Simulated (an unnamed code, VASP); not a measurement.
# LaS in two plane-wave programs

Aim: how closely do two programs agree when they are given the same cell, functional and k mesh? The cell is taken from a series of runs on this material, whose earlier steps may have relaxed, scaled, displaced or heated it; both programs get it as it stands.

Program: the unnamed code. Level of theory: plane waves, with VASP 6.6.1 beside it; LDA. Results are calculated unless marked as measured.

**1. Set-up**

It takes space group Fm-3m (No. 225, cubic). The conventional cell has a = 5.854 Å, b = 5.854 Å, c = 5.854 Å, α = 90.00°, β = 90.00°, γ = 90.00°. Nearest to La lie 6 S at 2.93 Å. S has 6 La at 2.93 Å nearest. Farther neighbours and most contacts between anions are not listed.

Structure file:

```
La S
1.0
    -2.92700    0.00000    2.92700
     0.00000    2.92700    2.92700
    -2.92700    2.92700    0.00000
La S
1 1
Direct
  0.00000 0.00000 0.00000
  0.50000 0.50000 0.50000
```

**2. VASP: relaxation of cell and atoms, LDA**

The relaxed volume is the usual yardstick between codes: in a stiff, nearly cubic crystal its relative difference is about their pressure difference at one cell divided by the bulk modulus.

Lines of VASP's logs that name or quote its potential files are left out.

Input file INCAR:

```
SYSTEM = LaS
  PREC = Accurate
  ENCUT = 600
  EDIFF = 1E-6
  ISMEAR = 0
  SIGMA = 0.1
  LREAL = .False.
  LASPH = .True.
  NELM = 60
  ALGO = Normal
  ISIF = 3
  LWAVE = .False.
  LCHARG = .False.
  IBRION = 2
  NSW = 100
  EDIFFG = -0.003
```

Input file POSCAR:

```
LaS
1.0
   -2.9270000000      0.0000000000      2.9270000000
    0.0000000000      2.9270000000      2.9270000000
   -2.9270000000      2.9270000000      0.0000000000
La S
1 1
Direct
    0.0000000000      0.0000000000      0.0000000000
    0.5000000000      0.5000000000      0.5000000000
```

Input file KPOINTS:

```
Automatic mesh
0
Gamma
  12 12 12
  0 0 0
```

The projector-augmented-wave data sets are La and S (LDA family, release 64).

Command:

```sh
$ mpirun -np 1 vasp_std > vasp.out
```

Numbers of over 12 decimals in the logs are rounded to 6 here.

Output:

```text
[banner, memory and clock lines left out]
POSCAR found type information on POSCAR LaS
 POSCAR found :  2 types and       2 ions
 LDA part: xc-table for (Slater(with rela. corr.)+CA(PZ))
 , standard interpolation
 POSCAR, INCAR and KPOINTS ok, starting setup
 FFT: planning ... GRIDC
 FFT: planning ... GRID_SOFT
 FFT: planning ... GRID
 WAVECAR not read
 entering main loop
N       E                     dE             d eps       ncg     rms          rms(c)
DAV:   1     0.156710652247E+03    0.15671E+03   -0.69008E+03  1744   0.212E+03
DAV:   2     0.245426510799E+01   -0.15426E+03   -0.15093E+03  2560   0.269E+02
DAV:   3    -0.132642368363E+02   -0.15719E+02   -0.15212E+02  2412   0.123E+02
DAV:   4    -0.148803584815E+02   -0.16161E+01   -0.13407E+01  3092   0.273E+01
DAV:   5    -0.149944643994E+02   -0.11411E+00   -0.11014E+00  2768   0.702E+00    0.491E+00
DAV:   6    -0.148148171328E+02    0.17965E+00   -0.56127E-01  2536   0.430E+00    0.333E+00
DAV:   7    -0.147944018488E+02    0.20415E-01   -0.12962E-01  2976   0.270E+00    0.152E+00
DAV:   8    -0.147918182617E+02    0.25836E-02   -0.32501E-02  2872   0.160E+00    0.380E-01
DAV:   9    -0.147906811373E+02    0.11371E-02   -0.44164E-03  2872   0.620E-01    0.184E-01
DAV:  10    -0.147905820193E+02    0.99118E-04   -0.11627E-03  3232   0.357E-01    0.533E-02
DAV:  11    -0.147905851269E+02   -0.31075E-05   -0.57745E-05  2800   0.829E-02    0.144E-02
DAV:  12    -0.147905838290E+02    0.12979E-05   -0.14821E-05  3024   0.434E-02    0.622E-03
DAV:  13    -0.147905837656E+02    0.63400E-07   -0.12436E-06  1720   0.144E-02
   1 F= -.14790584E+02 E0= -.14788108E+02  d E =-.147906E+02
[...]
2 F= -.14789724E+02 E0= -.14787597E+02  d E =0.859350E-03
[...]
3 F= -.14818148E+02 E0= -.14815863E+02  d E =-.275640E-01
[...]
4 F= -.14818145E+02 E0= -.14815863E+02  d E =-.275608E-01
[...]
5 F= -.14818148E+02 E0= -.14815863E+02  d E =-.323828E-05
       N       E                     dE             d eps       ncg     rms          rms(c)
DAV:   1    -0.148181564362E+02   -0.85644E-05   -0.22160E-04  2204   0.168E-01    0.172E-02
DAV:   2    -0.148181508493E+02    0.55870E-05   -0.25854E-05  3324   0.704E-02    0.716E-03
DAV:   3    -0.148181493203E+02    0.15290E-05   -0.77013E-06  2632   0.294E-02    0.254E-03
DAV:   4    -0.148181493052E+02    0.15118E-07   -0.25329E-07  1408   0.747E-03
   6 F= -.14818149E+02 E0= -.14815865E+02  d E =-.470325E-05
[... lines that VASP prints between these steps are left out, but for these:]
 ZBRENT: interpolating
 ZBRENT: accuracy reached
 reached required accuracy - stopping structural energy minimisation
```

OUTCAR, selected parts (step 2):

```text
 ion  position               nearest neighbor table
   1  0.000  0.000  0.000-   2 2.93   2 2.93   2 2.93   2 2.93   2 2.93   2 2.93
   2  0.500  0.500  0.500-   1 2.93   1 2.93   1 2.93   1 2.93   1 2.93   1 2.93

----------------------------------------------------------------------------------------

  volume of cell :      50.1531

  direct lattice vectors                    reciprocal lattice vectors
    -2.927000000  0.000000000  2.927000000    -0.170823369 -0.170823369  0.170823369
     0.000000000  2.927000000  2.927000000     0.170823369  0.170823369  0.170823369
    -2.927000000  2.927000000  0.000000000    -0.170823369  0.170823369 -0.170823369

 Following reciprocal coordinates:
            Coordinates               Weight
  0.000000  0.000000  0.000000      1.000000
  0.083333  0.000000  0.000000      8.000000
  0.166667  0.000000  0.000000      8.000000
  0.250000  0.000000  0.000000      8.000000
  0.333333  0.000000  0.000000      8.000000
  0.416667  0.000000  0.000000      8.000000
  0.500000  0.000000  0.000000      4.000000
  0.083333  0.083333  0.000000      6.000000
  0.166667  0.083333  0.000000     24.000000
  0.250000  0.083333  0.000000     24.000000
  0.333333  0.083333  0.000000     24.000000
  0.416667  0.083333  0.000000     24.000000
  0.500000  0.083333  0.000000     24.000000
 -0.416667  0.083333  0.000000     24.000000
 -0.333333  0.083333  0.000000     24.000000
 -0.250000  0.083333  0.000000     24.000000
 -0.166667  0.083333  0.000000     24.000000
 -0.083333  0.083333  0.000000     12.000000
  0.166667  0.166667  0.000000      6.000000
  0.250000  0.166667  0.000000     24.000000
  0.333333  0.166667  0.000000     24.000000
  0.416667  0.166667  0.000000     24.000000
  0.500000  0.166667  0.000000     24.000000
 -0.416667  0.166667  0.000000     24.000000
 [... further k-points ...]
   k-points           NKPTS =     72   k-points in BZ     NKDIM =     72   number of bands    NBANDS=     12
[...]
2      -7.5762      2.00000
      3      -7.2085      2.00000
      4      -7.1919      2.00000
      5      -4.2218      2.00000
      6       4.8657      2.00000
      7       5.6398      2.00000
      8       5.6899      2.00000
      9       8.8785      1.99873
     10       9.8022      0.00000
     11       9.8631      0.00000
     12      10.5761      0.00000

 k-point    10 :       0.2500    0.0833    0.0000
  band No.  band energies     occupation
      1     -23.5842      2.00000
      2      -7.9202      2.00000
      3      -7.2321      2.00000
      4      -7.2019      2.00000
      5      -3.8394      2.00000
      6       4.3811      2.00000
      7       5.1859      2.00000
      8       5.3267      2.00000
      9       8.9720      1.94260
     10      10.0834      0.00000
     11      10.2317      0.00000
     12      10.8252      0.00000

 k-point    11 :       0.3333    0.0833    0.0000
  band No.  band energies     occupation
      1     -23.5596      2.00000
      2      -8.2386      2.00000
      3      -7.2488      2.00000
      4      -7.2227      2.00000
      5      -3.4732      2.00000
      6       3.9556      2.00000
      7       4.7580      2.00000
      8       4.9384      2.00000
      9       9.2757      0.01663
     10      10.3720      0.00000
     11      10.5263      0.00000
     12      10.9534      0.00000

 k-point    12 :       0.4167    0.0833    0.0000
  band No.  band energies     occupation
      1     -23.5392      2.00000
      2      -8.4699      2.00000
      3      -7.2542      2.00000
      4      -7.2489      2.00000
      5      -3.1959      2.00000
      6       3.6242      2.00000
      7       4.4936      2.00000
      8       4.6203      2.00000
      9       9.7325      0.00000
     10      10.5610      0.00000
     11      10.6665      0.00000
     12      11.0145      0.00000

 [... further k-points ...]

------------------------ aborting loop because EDIFF is reached ----------------------------------------

  FORCE on cell =-STRESS in cart. coord.  units (eV):
  Direction    XX          YY          ZZ          XY          YZ          ZX
  --------------------------------------------------------------------------------------
  augment   -58.11541   -58.11541   -58.11541     0.00000    -0.00000     0.00000
  -------------------------------------------------------------------------------------
  Total       -0.0013114     -0.0013114     -0.0013114     -0.0000000      0.0000000     -0.0000000
  in kB       -0.0438124     -0.0438124     -0.0438124     -0.0000000      0.0000000     -0.0000000
  external PRESSURE =      -0.0438124 kB  Pullay stress =       0.0000000 kB

 VOLUME and BASIS-vectors are now :
 -----------------------------------------------------------------------------
  energy-cutoff  :      600.00
  volume of cell :       47.96
      direct lattice vectors                 reciprocal lattice vectors
    -2.883615385 -0.000000000  2.883615385    -0.173393443 -0.173393443  0.173393443
     0.000000000  2.883615385  2.883615385     0.173393443  0.173393443  0.173393443
    -2.883615385  2.883615385 -0.000000000    -0.173393443  0.173393443 -0.173393443

 POSITION                                       TOTAL-FORCE (eV/Angst)
 -----------------------------------------------------------------------------------
      0.00000      2.88362      2.88362         0.000000     -0.000000      0.000000
     -2.88362      2.88362      2.88362        -0.000000      0.000000     -0.000000
 -----------------------------------------------------------------------------------
    total drift:                               -0.000000      0.000000      0.000000

  FREE ENERGIE OF THE ION-ELECTRON SYSTEM (eV)
  ---------------------------------------------------
  free  energy   TOTEN  =       -14.8181493052 eV

  energy  without entropy=      -14.8135808920  energy(sigma->0) =      -14.81586510

 reached required accuracy - stopping structural energy minimisation

[... 12 further parts left out ...]
```

**3. The unnamed code: relaxation of cell and atoms, LDA**

The unnamed code runs on its default PAW (the set named soft_2) files.

The same cell, functional (in two slightly different forms), mesh and smearing now go to the unnamed code, which takes its cutoff from its data sets.

Input file input.yaml:

```yaml
crystal:
  lattice:
    - [-2.927, 0.0, 2.927]
    - [0.0, 2.927, 2.927]
    - [-2.927, 2.927, 0.0]
  atoms:
    - { symbol: La, position: [0.0, 0.0, 0.0] }
    - { symbol: S, position: [0.5, 0.5, 0.5] }
kpoints:
  mp_grid: { grid: [12, 12, 12] }
hamiltonian:
  xc: lda
scf:
  occupations: { method: gaussian, width: 0.1 }
output:
  forces: true
  stress: true
  eigenvalues: true
relax:
  adjacent_minimum: "off"
  f_tol: 0.003
  max_steps: 80
  cell: { stress_tol: 0.03 }
```

Command:

```sh
$ dft run input.yaml --threads 4 --pin off --max-ram 16384MiB --backend cpu --events-out ev --progress --plain --runs-dir out
```

Output:

```text
Engine: dft, x86_64-unknown-linux-gnu
Pseudopotentials: kind: paw
Pseudopotential: La, paw, valence charge 11, recommended cutoff 420 eV (normal), La.paw
Pseudopotential: S, paw, valence charge 6, recommended cutoff 420 eV (normal), S.paw
Functional definition: SPW92
  exchange = slater_x
  correlation = pw_c
Crystal: 2 atoms, lattice volume = 50.153 Å³
Basis set: ecut = 420 eV, 941 PW (Γ)
Bands: 13, of which v1, the nominal top of the filled ones, is band 9 counted from 1 (8 counted from 0)
Symmetry: 48 space group operations
Space group: Fm-3m (ITA 225), of the structure as read, at distance tolerance 3.7e-5 Å
k-points: 72 of 1728
Non-local potential: La, projectors of the file, l = 0: 3, l = 1: 2, l = 2: 2, l = 3: 3
Non-local potential: S, projectors of the file, l = 0: 2, l = 1: 2, l = 2: 2
PAW form: soft (Blöchl's): semilocal exchange-correlation on the pseudo side does not see the compensation charge
PAW frozen core: La, regenerated for the run's functional, and the local potential with it (the file was generated under x = pbe(κ = 0.804, μ = 0.219515), c = pbe(β = 0.066725))
PAW frozen core: S, regenerated for the run's functional, and the local potential with it (the file was generated under x = pbe(κ = 0.804, μ = 0.219515), c = pbe(β = 0.066725))
PAW one-centre angular grid: La, 590 points (default); XC on 64 Gauss nodes
PAW one-centre angular grid: S, 110 points (default); XC on 64 Gauss nodes
Initial density: superposition of atomic densities (neutral atoms: chi_scale 0, normalization atom), corrected by the library's trained network
Initial wavefunctions: pseudopotential atomic-orbital guess
Functional: x = slater, c = lda
SCF iter   1: F=—  HF=-6950.208376 eV  |F-HF|=—  |Δ(HF+E_count)|=         —  Δρ=4.92e-3  dr2=1.15e-2  ethr=1.77e-3  ⟨swp⟩=4.3  Hψ=4708  notcnv=0
preconditioner: auto → Kerker (q_TF=auto, 2.278 Å⁻¹)  [metal: Δε(μ)=0.041 eV  Ē_g=11.530 eV  σ=0.100 eV  W_gap=0.22  n_scr=14 (ndim 8)  ℏωp=20.3 eV  f_vac=0.000  D(μ)=1.01/eV (n_scr^D=8)]
SCF iter   2: F=—  HF=-6950.204914 eV  |F-HF|=—  |Δ(HF+E_count)|=   3.46e-3  Δρ=2.45e-3  dr2=2.43e-3  ethr=6.75e-5  ⟨swp⟩=2.0  Hψ=2420  notcnv=0  defer=16
SCF iter   3: F=—  HF=-6950.204352 eV  |F-HF|=—  |Δ(HF+E_count)|=   5.62e-4  Δρ=5.94e-4  dr2=1.60e-4  ethr=1.43e-5  ⟨swp⟩=2.0  Hψ=1168  notcnv=0  defer=16
SCF iter   4: F=—  HF=-6950.204316 eV  |F-HF|=—  |Δ(HF+E_count)|=   3.66e-5  Δρ=8.58e-5  dr2=3.59e-6  ethr=9.44e-7  ⟨swp⟩=2.5  Hψ=1318  notcnv=0  defer=16
SCF iter   5: F=—  HF=-6950.204316 eV  |F-HF|=—  |Δ(HF+E_count)|=   9.54e-8  Δρ=2.25e-5  dr2=2.94e-7  ethr=2.11e-8  ⟨swp⟩=1.8  Hψ=1036  notcnv=0  defer=16
SCF iter   6: F=-6950.204316 eV  HF=-6950.204316 eV  |F-HF|=7.40e-10  |Δ(HF+E_count)|=   5.15e-8  Δρ=4.41e-6  dr2=1.17e-8  ethr=5.88e-10  ⟨swp⟩=5.9  Hψ=4396  notcnv=0
SCF 1 converged in 6 iterations: F = -6950.204316 eV  dr2 = 1.17e-8
  greatest PAW one-centre occupation: 0.972 electrons in one spin orbital (limit 2), on the La atom at site 0 (counted from 0), in its partial waves of l = 0
relax step   1: F+E_penalty+E_count = -6950.20431578 eV  Δ(F+E_penalty+E_count) = +0.000e0 eV  max|allowed force component| = 3.418e-30 eV/Å  Δτ_max = 0.0000 Å  P = -3.841 GPa  Ω = 50.153 Å³  (6 SCF iters, dr2 threshold 1.00e-7 eV, accepted)
[...]
relax step   2: F+E_penalty+E_count = -6950.17565059 eV  Δ(F+E_penalty+E_count) = +2.867e-2 eV  max|allowed force component| = 1.742e-30 eV/Å  Δτ_max = 0.0000 Å  P = +6.685 GPa  Ω = 45.115 Å³  energy of the carried Pulay correction = +2.507e-4 eV  (5 SCF iters, dr2 threshold 2.00e-7 eV, rejected (line search))
[...]
relax step   3: F+E_penalty+E_count = -6950.23142728 eV  Δ(F+E_penalty+E_count) = -2.711e-2 eV  max|allowed force component| = 2.345e-30 eV/Å  Δτ_max = 0.0000 Å  P = -0.440 GPa  Ω = 48.189 Å³  energy of the carried Pulay correction = +9.465e-5 eV  (8 SCF iters, accepted)
[...]
relax step   4: F+E_penalty+E_count = -6950.23174687 eV  Δ(F+E_penalty+E_count) = -3.196e-4 eV  max|allowed force component| = 1.315e-30 eV/Å  Δτ_max = 0.0000 Å  P = -0.017 GPa  Ω = 47.973 Å³  energy of the carried Pulay correction = +1.053e-4 eV  (3 SCF iters, dr2 threshold 2.00e-7 eV, accepted)
[...]
relax step   5: F+E_penalty+E_count = -6950.23166015 eV  Δ(F+E_penalty+E_count) = +8.671e-5 eV  max|allowed force component| = 2.876e-30 eV/Å  Δτ_max = 0.0000 Å  P = -0.019 GPa  Ω = 47.973 Å³  stress off target by 1.90e-2 GPa  SCF on the basis re-selected at this cell (its energy is not comparable with the rows above)  (5 SCF iters)
basis re-selected at this cell: Δ(F+E_penalty+E_count) = +8.671e-5 eV, ΔP = -0.002 GPa vs the last step (what re-selecting the basis moved, of the pressure what is left beyond the Pulay correction that the steps carried, after the strain that the cell walked since its last selection, with what the two solves' SCF thresholds leave and, on support functions, any second-order correction that the steps lacked; it is no m [...]
SCF converged after 5 iterations
Free energy (F): -6950.231660 eV
Harris-Foulkes:  -6950.231660 eV  (|F-HF|=5.46e-12)
Internal energy: -6950.227098 eV  (E = F + TS)
E sigma→0 (E₀):  -6950.229379 eV
Entropy (-TS):   -0.004562 eV (-2.281 meV/atom)
Fermi energy:    11.993518 eV
--- Per-component energies (eV) ---
  E_band       = -14.424264
  E_kinetic    = 303.219897
  E_local      = -374.290524  (includes V_loc(G=0)·N_el)
  E_nonlocal   = 129.606064
  E_hartree    = 119.334729
  E_xc         = -236.808050
  E_vxc        = -238.024446  (∫ρ·V_xc dr)
  E_paw        = -5813.691775  (= ΣΔE_a)
  E_vpaw       = -73.604712  (= ΣTr[D̂ρ^β])
  E_aug_tail   = 0.000001  (compensation charges beyond the density's cutoff)
  E_ewald      = -1078.073354
  E_core_change = 0.475914  (= ΣΔE_core)
  E_smearing   = -0.004562  (= −TS)
  E_closure    = -0.000000  (closes the sum)
  Σ components = -6950.231660   (vs F -6950.231660, Δ=0.00e0)
--- Forces (eV/Å), atoms counted from 1 ---
  atom   1  La    -0.00000000     0.00000000     0.00000000
  atom   2  S     -0.00000000    -0.00000000    -0.00000000
  max |Σ_I F_I| component: 6.61e-30 eV/Å
--- Stress (GPa, compression-positive) ---
       -0.018953      -0.000000       0.000000
       -0.000000      -0.018953      -0.000000
        0.000000      -0.000000      -0.018953
  P = ⅓ Tr σ = -0.0190 GPa (-0.190 kbar)
--- Band table (eV; the first three rows and the last of 72) ---
  k-point 0: bands = [... 5 lower, 8.8126, 8.8126, 8.8126, 12.1812, 12.1812, 12.1812, 13.2209, 13.2209]
  k-point 1: bands = [... 5 lower, 8.5548, 8.6510, 8.6510, 12.1387, 12.2867, 12.2867, 13.3928, 13.3928]
  k-point 2: bands = [... 5 lower, 7.9571, 8.2756, 8.2756, 12.1246, 12.5742, 12.5742, 13.6855, 13.6855]
  k-point 71: bands = [... 5 lower, 7.2576, 8.3853, 8.3853, 12.4780, 12.4780, 13.8452, 13.8452, 13.9100]
--- Relaxed structure (4 steps of the walk, 3 accepted, 1 SCFs on fresh bases) ---
  F+E_penalty+E_count = -6950.23166015 eV   max|allowed force component| = 2.876e-30 eV/Å   (the final SCF, on the basis selected at the relaxed cell)
  cell:  # Å, volume = 47.9735 Å³
    - [-2.883968, 0, 2.883968]
    - [0, 2.883968, 2.883968]
    - [-2.883968, 2.883968, 0]
  atoms:
    - { symbol: La, position: [0, 0, 0] }
    - { symbol: S, position: [0.5, 0.5, 0.5] }
```

It took 5.1 s on 4 threads of Intel Xeon Platinum 8259CL at 2.50GHz (Skylake/Cascade Lake), shared host; peak memory 0.47 GiB.

**4. Side by side**

Known differences besides the potentials themselves: the two LDA forms differ slightly; the cutoff is 420 eV in the unnamed code and 600 eV in VASP; VASP's log shows a relativistic correction to its local exchange, the unnamed code's none; the unnamed code adds a Pulay correction to the stress that steers its cell, VASP none. Total energies have different zeros and are not compared.

Compared:

```
                                         quantity  unnamed  VASP  difference
                                      volume (Å³)   47.97  47.96     +0.04 %
edge a after relaxation, in the typed setting (Å)   4.079  4.078     +0.01 %
```

**5. Results**

```json
{
  "difference in volume (relaxation of cell and atoms, LDA)": "0.037 %"
}
```

In words: The difference in volume is 0.037 % (relaxation of cell and atoms, LDA), within the 1.2 % picked in this series as the mark of a large difference, as far as the stopping tolerances let one tell. How closely two codes agree says nothing of how well the functional describes the real material.

[Lines on the potential files, build, host, timing and source positions are cut from VASP's logs without a mark.]

[Logs are printed without paths, hosts, clocks, repeated set-up lines and the standing remarks that a program may print on its own settings, such as how far it seeks lower states.]

[Hosts, paths, dates, database ids (printed as entryN), source tags and the programs' standing remarks are cut or masked in the printed files.]

[VASP runs that did not converge can be left out without a line of their own.]
